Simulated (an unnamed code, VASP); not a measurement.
# Al36N37 (start site: N_i (6-fold void)) in two plane-wave programs, part 3 of 4

One calculation is typed for both programs; each brings its own data sets. How far apart do they land? Of the first pair: The structure shown is the start of the unnamed-code relaxation below; VASP solves that cell, so the two are compared at the walk's first step.

VASP 6.6.1 and the unnamed code.

So far: Starting point; the unnamed code: relaxation, PBEsol; VASP: single point, PBEsol, start cell, pair 1; Differences.

## 6. VASP: single point, PBEsol, start cell, pair 2

Level of this step: PBEsol; plane waves and PAW (Al, N) (VASP).

The same cell, functional, mesh and smearing now go to VASP, with its own data sets.

INCAR reads:

```
SYSTEM = Al36N37
PREC = Accurate
ENCUT = 520
EDIFF = 1E-06
NELM = 120
ISMEAR = -1
SIGMA = 0.01
LREAL = Auto
ALGO = Normal
GGA = PS
NELECT = 292
NBANDS = 200
LORBIT = 11
LWAVE = .FALSE.
LCHARG = .FALSE.
ISIF = 2
ISYM = 0
LASPH = .TRUE.
GGA_COMPAT = .FALSE.
EFERMI = MIDGAP
NCORE = 2
```

POSCAR reads:

```
Al36N37
1.0
    9.3449670082      0.0000000862      0.0000000000
   -4.6724835787      8.0929787835      0.0000000000
    0.0000000000      0.0000000000      9.9778324024
Al N
36 37
Direct
    0.2237806364      0.1099613634      0.2486233382
    0.1108008002      0.2176910428      0.4993727895
    0.2242664619      0.1110916023      0.7507857116
    0.1135133532      0.2230716326      0.9995315213
    0.2254510842      0.4446350444      0.2506026258
    0.1167293831      0.5555957961      0.4965799986
    0.2248424203      0.4446958378      0.7468400650
    0.1140291852      0.5560434681      0.9998574437
    0.2283300094      0.7794615739      0.2504884728
    0.1136064888      0.8889657545      0.5013471662
    0.2232610453      0.7769155399      0.7503091551
    0.1130703049      0.8888305756      0.0002553258
    0.5569864896      0.1098363132      0.2480370385
    0.4440473924      0.2175806967      0.4996853824
    0.5591948132      0.1137352483      0.7504791319
    0.4469222724      0.2231776469      0.9996031801
    0.5569517636      0.4448481886      0.2511239815
    0.4437527996      0.5490926247      0.4940990990
    0.5575839695      0.4447426650      0.7467796310
    0.4462911501      0.5551426838      0.9969673371
    0.5552250185      0.7728578215      0.2495181217
    0.4304914397      0.8950855002      0.5046276382
    0.5573439209      0.7772621330      0.7455030011
    0.4475527800      0.8901599960      0.9965432971
    0.8901034808      0.1097920737      0.2479353130
    0.7792420172      0.2214173521      0.4983501225
    0.8918515374      0.1133832113      0.7501496015
    0.7807104673      0.2239878518      0.9999996590
    0.8918899298      0.4460760395      0.2506325922
    0.7770280369      0.5551551602      0.4966926483
    0.8918232475      0.4457451353      0.7477180112
    0.7794230799      0.5559843975      0.9998457178
    0.8887028735      0.7792190110      0.2505810781
    0.8020291765      0.8938137767      0.5039013282
    0.8911782377      0.7768175466      0.7501906925
    0.7798268592      0.8900534804      0.9966316930
    0.2226408775      0.1086346578      0.4402388037
    0.1130425708      0.2216076476      0.1892514249
    0.2242795080      0.1116234213      0.9404937487
    0.1130040339      0.2207703786      0.6903384144
    0.2151764654      0.4308370348      0.4396166244
    0.1143673100      0.5560087467      0.1903670981
    0.2236378596      0.4445615239      0.9375692658
    0.1141832166      0.5559418986      0.6886623991
    0.2133587499      0.7777252542      0.4400843613
    0.1129810019      0.8880533587      0.1891271495
    0.2236669977      0.7778047057      0.9394926295
    0.1137876127      0.8894611221      0.6921542397
    0.5567894507      0.1103661551      0.4398163672
    0.4465757390      0.2217992917      0.1892708680
    0.5593001913      0.1139537093      0.9393469064
    0.4454711561      0.2206694234      0.6905679232
    0.5536590348      0.4302027777      0.4400274351
    0.4441008577      0.5503539649      0.1846840001
    0.5580153815      0.4446404777      0.9375396001
    0.4465406014      0.5550645914      0.6870540337
    0.4615080770      0.7450576755      0.4235290622
    0.4485519310      0.8918269965      0.1835170131
    0.5573070563      0.7777853026      0.9360539066
    0.4465251489      0.8915990211      0.6928458729
    0.8894640320      0.1095881933      0.4398911330
    0.7808543274      0.2237272556      0.1904563961
    0.8915066676      0.1136646898      0.9391781323
    0.7803565568      0.2228939407      0.6894129629
    0.8907883704      0.4434401744      0.4406083228
    0.7797744361      0.5558588566      0.1903720090
    0.8916498654      0.4459843550      0.9393219511
    0.7799913587      0.5558199339      0.6887910844
    0.9026925653      0.7774884984      0.4400580029
    0.7812112538      0.8917909123      0.1836517117
    0.8909374975      0.7777357499      0.9394817052
    0.7829179075      0.8913478122      0.6922628805
    0.6217488574      0.7413217193      0.4228040550
```

KPOINTS reads:

```
Points of the shifted mesh
1
Reciprocal
 0.2500000000  0.2500000000  0.2500000000 1
```

Potentials, in the order of the species: Al and N (PBE family, release 64).

The run is started by

```bash
> mpirun -np 8 vasp_std
```

Numbers of over 12 decimals in the logs are rounded to 6 here.

What it wrote:

```text
[banner, memory and clock lines left out]
running    8 mpi-ranks, on    1 nodes
[...]
[... a notice as in an earlier step ...]

 LDA part: xc-table for (Slater+PW92), standard interpolation
 POSCAR, INCAR and KPOINTS ok, starting setup
[...]
entering main loop
       N       E                     dE             d eps       ncg     rms          rms(c)
DAV:   1     0.120464563113E+04    0.12046E+04   -0.13613E+05   400   0.132E+03
DAV:   2    -0.518774911128E+03   -0.17234E+04   -0.16560E+04   496   0.271E+02
DAV:   3    -0.649060557342E+03   -0.13029E+03   -0.12911E+03   480   0.782E+01
DAV:   4    -0.651066526846E+03   -0.20060E+01   -0.19991E+01   480   0.104E+01
DAV:   5    -0.651106438932E+03   -0.39912E-01   -0.39866E-01   480   0.141E+00BRMIX: very serious problems
 the old and the new charge density differ
 old charge density:   293.00000 new  292.00000
    0.494E+01
DAV:   6    -0.576230174962E+03    0.74876E+02   -0.32417E+02   464   0.324E+01    0.195E+01
DAV:   7    -0.575039952132E+03    0.11902E+01   -0.13063E+01   504   0.106E+01    0.128E+01
DAV:   8    -0.574132740122E+03    0.90721E+00   -0.33792E+00   480   0.450E+00    0.858E+00
DAV:   9    -0.574153566236E+03   -0.20826E-01   -0.65741E+00   568   0.414E+00    0.562E+00
[...]
DAV:  21    -0.573766554683E+03    0.13760E-04   -0.97020E-05   488   0.156E-02    0.219E-02
DAV:  22    -0.573766553735E+03    0.94806E-06   -0.25727E-05   464   0.777E-03    0.864E-03
DAV:  23    -0.573766554013E+03   -0.27837E-06   -0.67267E-06   272   0.349E-03
   1 F= -.57376655E+03 E0= -.57375728E+03  d E =-.185522E-01
```

OUTCAR, selected parts (step 6):

```text
  FREE ENERGIE OF THE ION-ELECTRON SYSTEM (eV)
  ---------------------------------------------------
  free  energy   TOTEN  =      -573.7665540135 eV

  energy  without entropy=     -573.7480017639  energy(sigma->0) =     -573.75727789
```

The run ends at a pressure of 0.19 GPa, with forces up to 3.4 eV/Å.

## 7. Side by side

Forces on 7 of the 73 atoms, those with the largest forces and the largest differences (eV/Å; atoms numbered as in POSCAR):

```
atom        unnamed x, y, z           VASP x, y, z
Al18  -0.046, -3.030, 1.615  -0.047, -3.038, 1.623
Al21  0.017, -0.406, -2.655  0.015, -0.403, -2.663
Al22   -1.449, 1.239, 1.362   -1.453, 1.241, 1.368
Al34    1.438, 1.256, 1.387    1.441, 1.258, 1.397
 N53  -0.322, 1.298, -0.255  -0.320, 1.307, -0.259
 N57  3.080, -0.133, -0.745  2.991, -0.132, -0.747
 N73  -3.049, 0.360, -0.845  -2.959, 0.358, -0.848
```

The forces differ by 8.9 meV/Å r.m.s., which is 1.6 % of the r.m.s. force of 0.565 eV/Å (both taken over all components). The cell carries a charge of +1 e against a uniform background, so its pressure also hangs on how the neutralising background is counted, and in a defect's cell a gap may be the spacing between its levels.

## 8. The unnamed code: relaxation, PBEsol

This run makes the geometry at which the two programs are then compared.

The structure compared here is the end of the unnamed-code relaxation.

input.yaml reads:

```yaml
crystal:
  lattice:
    - [9.3449670082, 8.62e-08, 0.0]
    - [-4.6724835787, 8.0929787835, 0.0]
    - [0.0, 0.0, 9.9778324024]
  atoms:
    - { symbol: Al, position: [0.2230998283, 0.1105297495, 0.2501831331] }
    - { symbol: Al, position: [0.1119391707, 0.2217950179, 0.4959431011] }
    - { symbol: "N", position: [0.2227880751, 0.1107495035, 0.4410340173] }
    - { symbol: "N", position: [0.1111141046, 0.2226255553, 0.1896731805] }
    - { symbol: Al, position: [0.2218375221, 0.1118837271, 0.7561462985] }
    - { symbol: Al, position: [0.1102728213, 0.223491502, 0.9994713593] }
    - { symbol: "N", position: [0.2216190718, 0.1121045816, 0.945118901] }
    - { symbol: "N", position: [0.112251022, 0.2214981185, 0.6879114166] }
    - { symbol: Al, position: [0.2230407846, 0.4451772427, 0.2480768286] }
    - { symbol: Al, position: [0.112072053, 0.5576554142, 0.4959787195] }
    - { symbol: "N", position: [0.2251321415, 0.4465900621, 0.4385626731] }
    - { symbol: "N", position: [0.1110959489, 0.5552179663, 0.1897215938] }
    - { symbol: Al, position: [0.2242007018, 0.4457261795, 0.7432036864] }
    - { symbol: Al, position: [0.1103467541, 0.5541776215, 0.9995207521] }
    - { symbol: "N", position: [0.2198727438, 0.4438968733, 0.9340803723] }
    - { symbol: "N", position: [0.1122885329, 0.5574941022, 0.6879916996] }
    - { symbol: Al, position: [0.2232150309, 0.7798486743, 0.2503316007] }
    - { symbol: Al, position: [0.1270566892, 0.8973486379, 0.508467783] }
    - { symbol: "N", position: [0.2228900285, 0.7799674159, 0.4410803805] }
    - { symbol: "N", position: [0.10689743, 0.8866499133, 0.1926766542] }
    - { symbol: Al, position: [0.2218493261, 0.7772718743, 0.756089963] }
    - { symbol: Al, position: [0.1070376459, 0.887186108, 1.0039908664] }
    - { symbol: "N", position: [0.2215788792, 0.7774254897, 0.945092591] }
    - { symbol: "N", position: [0.118264521, 0.8926104627, 0.6985660818] }
    - { symbol: Al, position: [0.5538351116, 0.1105618072, 0.2503374292] }
    - { symbol: Al, position: [0.4362693388, 0.2066148126, 0.5084436404] }
    - { symbol: "N", position: [0.5537119027, 0.1109341089, 0.4411052414] }
    - { symbol: "N", position: [0.4469091286, 0.2267402025, 0.1926640681] }
    - { symbol: Al, position: [0.5564245122, 0.1118537941, 0.75606156] }
    - { symbol: Al, position: [0.4465197915, 0.2267020382, 1.0040192529] }
    - { symbol: "N", position: [0.556287562, 0.1121835504, 0.9450499257] }
    - { symbol: "N", position: [0.4410815119, 0.2154540903, 0.6985475947] }
    - { symbol: Al, position: [0.5646977748, 0.4629298231, 0.2632075061] }
    - { symbol: Al, position: [0.4651477374, 0.5663397881, 0.4865824488] }
    - { symbol: "N", position: [0.5391549101, 0.411522893, 0.4579585091] }
    - { symbol: "N", position: [0.4345214988, 0.5505787277, 0.1790133316] }
    - { symbol: Al, position: [0.5553818722, 0.444099425, 0.7416339294] }
    - { symbol: Al, position: [0.4437902663, 0.555653801, 0.9942388295] }
    - { symbol: "N", position: [0.5551544527, 0.4445664318, 0.9341183728] }
    - { symbol: "N", position: [0.4455954249, 0.5562012475, 0.6859391672] }
    - { symbol: Al, position: [0.5645747114, 0.7692535515, 0.2628223511] }
    - { symbol: Al, position: [0.4364138037, 0.8973156843, 0.5085168547] }
    - { symbol: "N", position: [0.5388417664, 0.7951756594, 0.457084888] }
    - { symbol: "N", position: [0.4468256131, 0.8869800556, 0.1925582721] }
    - { symbol: Al, position: [0.5553461236, 0.7784464374, 0.7416939044] }
    - { symbol: Al, position: [0.4464367653, 0.8873222481, 1.0039008973] }
    - { symbol: "N", position: [0.5551496681, 0.778659611, 0.9340216438] }
    - { symbol: "N", position: [0.4412887688, 0.8923996707, 0.6985553994] }
    - { symbol: Al, position: [0.8885432092, 0.1106023841, 0.248038533] }
    - { symbol: Al, position: [0.7760268182, 0.2214693223, 0.4959866084] }
    - { symbol: "N", position: [0.8871458635, 0.1084822245, 0.4385365458] }
    - { symbol: "N", position: [0.7784589896, 0.2224791041, 0.1896975594] }
    - { symbol: Al, position: [0.8880349826, 0.1094900007, 0.7432253904] }
    - { symbol: Al, position: [0.7795350881, 0.2233821797, 0.9995049618] }
    - { symbol: "N", position: [0.8898642367, 0.1138402541, 0.9340871574] }
    - { symbol: "N", position: [0.7762176087, 0.2213270232, 0.6879999082] }
    - { symbol: Al, position: [0.8885727378, 0.445008563, 0.2480844555] }
    - { symbol: Al, position: [0.7678492396, 0.5655865032, 0.4869849174] }
    - { symbol: "N", position: [0.8874485907, 0.4460994275, 0.4384888451] }
    - { symbol: "N", position: [0.7827829984, 0.5506598697, 0.1793827038] }
    - { symbol: Al, position: [0.8881990947, 0.4454458173, 0.7435158365] }
    - { symbol: Al, position: [0.7780836147, 0.5554995835, 0.9943496714] }
    - { symbol: "N", position: [0.8898879126, 0.4438037995, 0.9343941728] }
    - { symbol: "N", position: [0.7778195827, 0.5556913324, 0.6864521308] }
    - { symbol: Al, position: [0.8708050917, 0.7689062107, 0.2631734862] }
    - { symbol: Al, position: [0.7674845008, 0.8685044184, 0.4865740833] }
    - { symbol: "N", position: [0.922074686, 0.7941107084, 0.4581295894] }
    - { symbol: "N", position: [0.7832433275, 0.8991487845, 0.1789302544] }
    - { symbol: Al, position: [0.8896017651, 0.7781996186, 0.7415746325] }
    - { symbol: Al, position: [0.7781582822, 0.8898952561, 0.9941824562] }
    - { symbol: "N", position: [0.8891824635, 0.7784442251, 0.9341022367] }
    - { symbol: "N", position: [0.7776025572, 0.8881051083, 0.6859566833] }
    - { symbol: "N", position: [0.6664545102, 0.6673443615, 0.3597864536] }
total_charge: -3
basis:
  ecutwfc: 420
  xc_grid: 2
hamiltonian:
  xc: pbesol
  pseudopotentials: { kind: paw, paw: { folder: soft_1 }, xc_functional: pbe }
kpoints:
  mp_grid: { grid: [1, 1, 1], shift: [0.25, 0.25, 0.25] }
magnetization:
  spin_polarized: true
  initial_magnetization: 2
  spin_locking: { lock_magnetization: hard }
scf:
  occupations: { method: fixed }
  max_iter: 100
output:
  forces: true
  eigenvalues: unsolved
  write_density: true
  write_potential: true
  volumetric_format: npy
relax:
  f_tol: 0.02
  max_steps: 70
```

The run is started by

```bash
> dft run input.yaml --threads 8 --pin off --max-ram 16015MiB --backend cpu --events-out ev --progress --plain --runs-dir out
```

What it wrote:

```text
[...]
Crystal: 73 atoms, lattice volume = 754.610 Å³
Basis set: ecut = 420 eV, 14781 PW (Γ), exchange–correlation on 128×128×144 points (8 copies of the dense FFT grid, shifted against one another)
Bands: 222, of which v1, the nominal top of the filled ones, is band 148 counted from 1 (147 counted from 0)
Symmetry: 1 space group operations
[...]
k-points: 1
[...]
Starting moments: Σ|m| = 2 μB on 73 of 73 sites
[...]
- { symbol: N, position: [0.220975, 0.444761, 0.933923] }
    - { symbol: N, position: [0.112560, 0.556736, 0.688285] }
[...]
- { symbol: Al, position: [0.876231, 0.775396, 0.264869] }
    - { symbol: Al, position: [0.772246, 0.872226, 0.490461] }
[...]
- { symbol: N, position: [0.780896, 0.897815, 0.182555] }
    - { symbol: Al, position: [0.889132, 0.777253, 0.745428] }
    - { symbol: Al, position: [0.777911, 0.890035, 0.996735] }
    - { symbol: N, position: [0.887082, 0.777490, 0.937582] }
    - { symbol: N, position: [0.777856, 0.886726, 0.686365] }
    - { symbol: N, position: [0.657424, 0.676042, 0.374771] }
[...]
```

Elapsed: 77 s, on 8 threads of Arm Neoverse V2, shared host; peak memory 1.8 GiB.

(Part 3 of 4 ends here.)

[Lines on the potential files, build, host, timing and source positions are cut from VASP's logs without a mark.]

[Logs are printed without paths, hosts, clocks, repeated set-up lines and the standing remarks that a program may print on its own settings, such as how far it seeks lower states.]

[Hosts, paths, dates, database ids (printed as entryN), source tags and the programs' standing remarks are cut or masked in the printed files.]

[VASP runs that did not converge can be left out without a line of their own.]
